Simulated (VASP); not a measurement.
# Si (P6_3/mmc) in VASP: single point with PBE

Aim: the single point of Si with PBE.

Everything below comes from runs of VASP 6.6.1. Logs are shortened: lines on timing, memory, paths and dates and some standing lists are left out, and cuts for length are marked.

## 1. The cell of the first run

It takes space group P6_3/mmc (No. 194, hexagonal). The conventional cell has a = 2.444 Å, b = 2.444 Å, c = 4.152 Å, α = 90.00°, β = 90.00°, γ = 120.00°. Within 3.2 Å of Si (site symmetry -6m2) lie 12 Si at 2.44 to 2.51 Å.

## 2. Single point, PBE

INCAR reads:

```
ALGO = Normal ; EDIFF = 1E-7
ENCUT = 520 ; GGA = PE
ISIF = 2 ; ISMEAR = 1
LASPH = True ; LCHARG = True
LELF = True ; LREAL = False
LVHAR = True ; LWAVE = False
NBANDS = 11 ; NELM = 100
PREC = Accurate ; SIGMA = 0.15
```

KPOINTS reads:

```
k-points
0
Gamma
  14 14 7
```

POSCAR reads:

```
Si
1.0
    2.4440000000      0.0000000000      0.0000000000
   -1.2220000000      2.1165660000      0.0000000000
    0.0000000000      0.0000000000      4.1520000000
Si
2
Direct
    0.3333333333      0.6666666667      0.2500000000
    0.6666666667      0.3333333333      0.7500000000
```

Potentials or basis: VASP PAW PBE potentials, release 64 (Si).

Launch:

```
$ cat potpaw_PBE.64/Si/POTCAR > POTCAR
$ mpirun -np 1 vasp_std > vasp.out
```

OUTCAR:

```text
EDIFF = 1E-7
   ENCUT = 520
   GGA = PE
   ISIF = 2
   ISMEAR = 1
   LASPH = True
   LREAL = False
   NELM = 100
   PREC = Accurate

 ion  position               nearest neighbor table
   1  0.333  0.667  0.250-   2 2.51   2 2.51   2 2.51   2 2.51   2 2.51   2 2.51
   2  0.667  0.333  0.750-   1 2.51   1 2.51   1 2.51   1 2.51   1 2.51   1 2.51

  LATTYP: Found a hexagonal cell.
 ALAT       =     2.4440000000
 C/A-ratio  =     1.6988543372

  Lattice vectors:

 A1 = (   2.4440000000,   0.0000000000,   0.0000000000)
 A2 = (  -1.2220000000,   2.1165660000,   0.0000000000)
 A3 = (   0.0000000000,   0.0000000000,   4.1520000000)

Analysis of symmetry for initial positions (statically):
=====================================================================
 Subroutine PRICEL returns:
 Original cell was already a primitive cell.

 Routine SETGRP: Setting up the symmetry group for a
 hexagonal supercell.

 Subroutine GETGRP returns: Found 24 space group operations
 (whereof 12 operations were pure point group operations)
 out of a pool of 24 trial point group operations.

The static configuration has the point symmetry D_3d.
 The point group associated with its full space group is D_6h.

Analysis of symmetry for dynamics (positions and initial velocities):
=====================================================================
 Subroutine PRICEL returns:
 Original cell was already a primitive cell.

 Routine SETGRP: Setting up the symmetry group for a
 hexagonal supercell.

 Subroutine GETGRP returns: Found 24 space group operations
 (whereof 12 operations were pure point group operations)
 out of a pool of 24 trial point group operations.

The dynamic configuration has the point symmetry D_3d.
 The point group associated with its full space group is D_6h.

 Subroutine INISYM returns: Found 24 space group operations
 (whereof 12 operations are pure point group operations),
 and found     1 'primitive' translations

----------------------------------------------------------------------------------------

                                     Primitive cell

  volume of cell :      21.4778

  direct lattice vectors                    reciprocal lattice vectors
     2.444000000  0.000000000  0.000000000     0.409165303  0.236231707  0.000000000
    -1.222000000  2.116566000  0.000000000     0.000000000  0.472463415  0.000000000
     0.000000000  0.000000000  4.152000000     0.000000000  0.000000000  0.240847784

  length of vectors
     2.444000000  2.443999925  4.152000000     0.472463400  0.472463415  0.240847784

  position of ions in fractional coordinates (direct lattice)
     0.333333333  0.666666667  0.250000000
     0.666666667  0.333333333  0.750000000

  ion indices of the primitive-cell ions
   primitive index   ion index
                 1           1
                 2           2

----------------------------------------------------------------------------------------

 KPOINTS: k-points

Automatic generation of k-mesh.
 Grid dimensions read from file:
 generate k-points for:   14   14    7

 Generating k-lattice:

  Cartesian coordinates                     Fractional coordinates (reciprocal lattice)
     0.029226093  0.016873693  0.000000000     0.071428571  0.000000000  0.000000000
     0.000000000  0.033747387  0.000000000     0.000000000  0.071428571  0.000000000
     0.000000000  0.000000000  0.034406826     0.000000000  0.000000000  0.142857143

  Length of vectors
     0.033747386  0.033747387  0.034406826

  Shift w.r.t. Gamma in fractional coordinates (k-lattice)
     0.000000000  0.000000000  0.000000000

 Subroutine IBZKPT returns following result:
 ===========================================

 Found     96 irreducible k-points:

 Following reciprocal coordinates:
            Coordinates               Weight
  0.000000  0.000000  0.000000      1.000000
  0.071429  0.000000  0.000000      6.000000
  0.142857  0.000000  0.000000      6.000000
  0.214286  0.000000  0.000000      6.000000
  0.285714  0.000000  0.000000      6.000000
  0.357143  0.000000  0.000000      6.000000
[... 16 lines left out ...]
  0.285714  0.285714  0.000000      6.000000
  0.357143  0.285714  0.000000      6.000000
 [... further k-points ...]
   k-points           NKPTS =     96   k-points in BZ     NKDIM =     96   number of bands    NBANDS=     11
   number of dos      NEDOS =    301   number of ions     NIONS =      2
   total plane-waves  NPLWV =  10368
   dimension x,y,z NGX =    18 NGY =   18 NGZ =   32
   dimension x,y,z NGXF=    36 NGYF=   36 NGZF=   64
   ions per type =               2
   NGX,Y,Z   is equivalent  to a cutoff of  12.24, 12.24, 12.81 a.u.
   NGXF,Y,Z  is equivalent  to a cutoff of  24.49, 24.49, 25.63 a.u.
 SYSTEM =  unknown system
   PREC   = accura    normal or accurate (medium, high low for compatibility)
   ISTART =      0    job   : 0-new  1-cont  2-samecut
   ICHARG =      2    charge: 1-file 2-atom 10-const
   ISPIN  =      1    spin polarized calculation?
   LNONCOLLINEAR =      F non collinear calculations
   LSORBIT =      F    spin-orbit coupling
   LASPH  =      T    aspherical Exc in radial PAW
   ENCUT  =  520.0 eV  38.22 Ry    6.18 a.u.   4.54  4.54  7.72*2*pi/ulx,y,z
   NELM   =    100;   NELMIN=  2; NELMDL= -5     # of ELM steps
   EDIFF  = 0.1E-06   stopping-criterion for ELM
   LREAL  =      F    real-space projection
   EDIFFG = 0.1E-05   stopping-criterion for IOM
   NSW    =      0    number of steps for IOM
   IBRION =     -1    ionic relax: 0-MD 1-quasi-New 2-CG
   NFREE  =      0    steps in history (QN), initial steepest desc. (CG)
   ISIF   =      2    stress and relaxation
   ISYM   =      2    0-nonsym 1-usesym 2-fastsym
   POTIM  = 0.5000    time-step for ionic-motion
   TEBEG  =    0.0;   TEEND  =   0.0 temperature during run
   PSTRESS=    0.0 pullay stress
   NELECT =       8.0000    total number of electrons
   NUPDOWN=      -1.0000    fix difference up-down
   EMIN   =  10.00;   EMAX   =-10.00  energy-range for DOS
   EFERMI =   0.00;   METHOD = LEGACY
   ISMEAR =     1;   SIGMA  =   0.15  broadening in eV -4-tet -1-fermi 0-gaus
   EFERMI_NEDOS =   21; number of points for ismear=-14 and -15
   IALGO  =     38    algorithm
   IMIX   =      4    mixing-type and parameters
     AMIX     =   0.40;   BMIX     =  1.00
     AMIX_MAG =   1.60;   BMIX_MAG =  1.00
  volume/ion in A,a.u.               =      10.74        72.47
  Fermi-wavevector in a.u.,A,eV,Ry     =   1.177899  2.225906 18.877348  1.387446
  Thomas-Fermi vector in A             =   2.314237
   LORBIT       =      0    0 simple, 1 ext, 2 COOP (PROOUT), +10 PAW based schemes
   GGA     = PE    functional components
   LHFCALC =     F    Hartree Fock is set to
   AEXX    =    0.0000 exact exchange contribution
   IVDW    =     0    specifies the selected vdW correction
   LEPSILON=     F    determine dielectric tensor
   LRPA    =     F    only Hartree local field effects (RPA)
 non-spin polarized calculation
 Methfessel and Paxton  Order N= 1 SIGMA  =   0.15
  energy-cutoff  :      520.00
  volume of cell :       21.48
 maximum number of plane-waves:       598
   NGX =  9   NGY =  9   NGZ = 15

 number of electron       8.0000001 magnetization

 Free energy of the ion-electron system (eV)
  ---------------------------------------------------
  ext. energy  EPLUGINS =         0.00000000
  ---------------------------------------------------
  free energy    TOTEN  =        -8.98302108 eV

  energy without entropy =       -8.98190091  energy(sigma->0) =       -8.98264769

 E-fermi :  14.5855     XC(G=0): -12.4400

 val. band max:       14.5708498930   @ k =   0.2857   0.2143   0.4286
 cond. band min:      14.6009313856   @ k =   0.2857   0.1429   0.2857
 fundamental gap:      0.0300814926
 Fermi energy:        14.5855472922

 k-point     1 :       0.0000    0.0000    0.0000
  band No.  band energies     occupation
      1      -2.9078      2.00000
      2       5.3093      2.00000
      3       5.3464      2.00000
      4      26.0477      0.00000
      5      26.0477      0.00000
      6      26.3968      0.00000
      7      26.4334      0.00000
      8      26.4334      0.00000
      9      28.5656      0.00000
     10      30.8713      0.00000
     11      31.9324      0.00000

 k-point     2 :       0.0714    0.0000    0.0000
  band No.  band energies     occupation
      1      -2.7425      2.00000
      2       5.4638      2.00000
      3       5.5060      2.00000
      4      23.1775      0.00000
      5      24.4249      0.00000
      6      25.7907      0.00000
      7      27.5961      0.00000
      8      28.3134      0.00000
      9      28.5718      0.00000
     10      30.0939      0.00000
     11      30.7050      0.00000

 k-point     3 :       0.1429    0.0000    0.0000
  band No.  band energies     occupation
      1      -2.2474      2.00000
      2       5.9272      2.00000
      3       5.9815      2.00000
      4      19.6947      0.00000
      5      22.9028      0.00000
      6      24.5521      0.00000
      7      26.4993      0.00000
      8      27.1283      0.00000
      9      29.0285      0.00000
     10      29.2340      0.00000
     11      29.4126      0.00000

 k-point     4 :       0.2143    0.0000    0.0000
  band No.  band energies     occupation
      1      -1.4258      2.00000
      2       6.6993      2.00000
      3       6.7605      2.00000
      4      16.3216     -0.00000
      5      21.6581      0.00000
      6      22.6533      0.00000
      7      23.9397      0.00000
      8      24.6037      0.00000
      9      28.2134      0.00000
     10      29.0565      0.00000
     11      29.2937      0.00000
[... 239 lines left out ...]
 k-point    22 :       0.3571    0.2143    0.0000
  band No.  band energies     occupation
      1       4.9899      2.00000
      2       7.1481      2.00000
      3      11.1926      2.00000
      4      12.7416      2.00000
      5      13.2583      2.00000
      6      15.1751     -0.00000
      7      16.0581     -0.00000
      8      19.7990      0.00000
      9      19.9194      0.00000
     10      30.4953      0.00000
     11      34.7972      0.00000

 k-point    23 :       0.2857    0.2857    0.0000
  band No.  band energies     occupation
      1       4.8350      2.00000
      2       8.9405      2.00000
      3       9.2533      2.00000
      4      12.6355      2.00000
      5      13.1813      2.00000
      6      16.4024     -0.00000
      7      17.1753     -0.00000
      8      18.2244      0.00000
      9      18.3507      0.00000
     10      33.3958      0.00000
     11      34.2561      0.00000

 k-point    24 :       0.3571    0.2857    0.0000
  band No.  band energies     occupation
      1       6.7903      2.00000
      2       6.9139      2.00000
      3       8.9788      2.00000
      4      14.1292      2.00015
      5      14.1326      2.00017
      6      15.0252     -0.00027
      7      16.2573     -0.00000
      8      17.6455      0.00000
      9      17.8253      0.00000
     10      33.7806      0.00000
     11      35.8129      0.00000

 [... further k-points ...]
[... 5 lines left out ...]
  --------------------------------------------------------------------------------------
  -------------------------------------------------------------------------------------
  Total        6.3569603      6.3569598      7.1029395      0.0000000     -0.0000000      0.0000000
  in kB      474.2089219    474.2088830    529.8565881      0.0000000     -0.0000000      0.0000000
  external PRESSURE =     492.7581310 kB  Pullay stress =       0.0000000 kB

 VOLUME and BASIS-vectors are now :
 -----------------------------------------------------------------------------
  energy-cutoff  :      520.00
  volume of cell :       21.48
      direct lattice vectors                 reciprocal lattice vectors
     2.444000000  0.000000000  0.000000000     0.409165303  0.236231707  0.000000000
    -1.222000000  2.116566000  0.000000000     0.000000000  0.472463415  0.000000000
     0.000000000  0.000000000  4.152000000     0.000000000  0.000000000  0.240847784

 POSITION                                       TOTAL-FORCE (eV/Angst)
 -----------------------------------------------------------------------------------
     -0.00000      1.41104      1.03800        -0.000000      0.000000      0.000000
      1.22200      0.70552      3.11400         0.000000     -0.000000      0.000000
 -----------------------------------------------------------------------------------
    total drift:                                0.000000     -0.000000     -0.000000

  FREE ENERGIE OF THE ION-ELECTRON SYSTEM (eV)
  ---------------------------------------------------
  free  energy   TOTEN  =        -8.9830210805 eV

  energy  without entropy=       -8.9819009084  energy(sigma->0) =       -8.98264769
```

Wall time 13 s (1 thread of Intel Xeon 6975P-C, shared host); peak memory 0.14 GiB.

Results:

| Quantity | Value |
| --- | --- |
| Free energy | -8.9830 eV |
| Pressure | 49.3 GPa |
| Band gap on the k mesh | zero (band 4 reaches 26.05 eV, above the bottom of band 5 at 11.16 eV) |
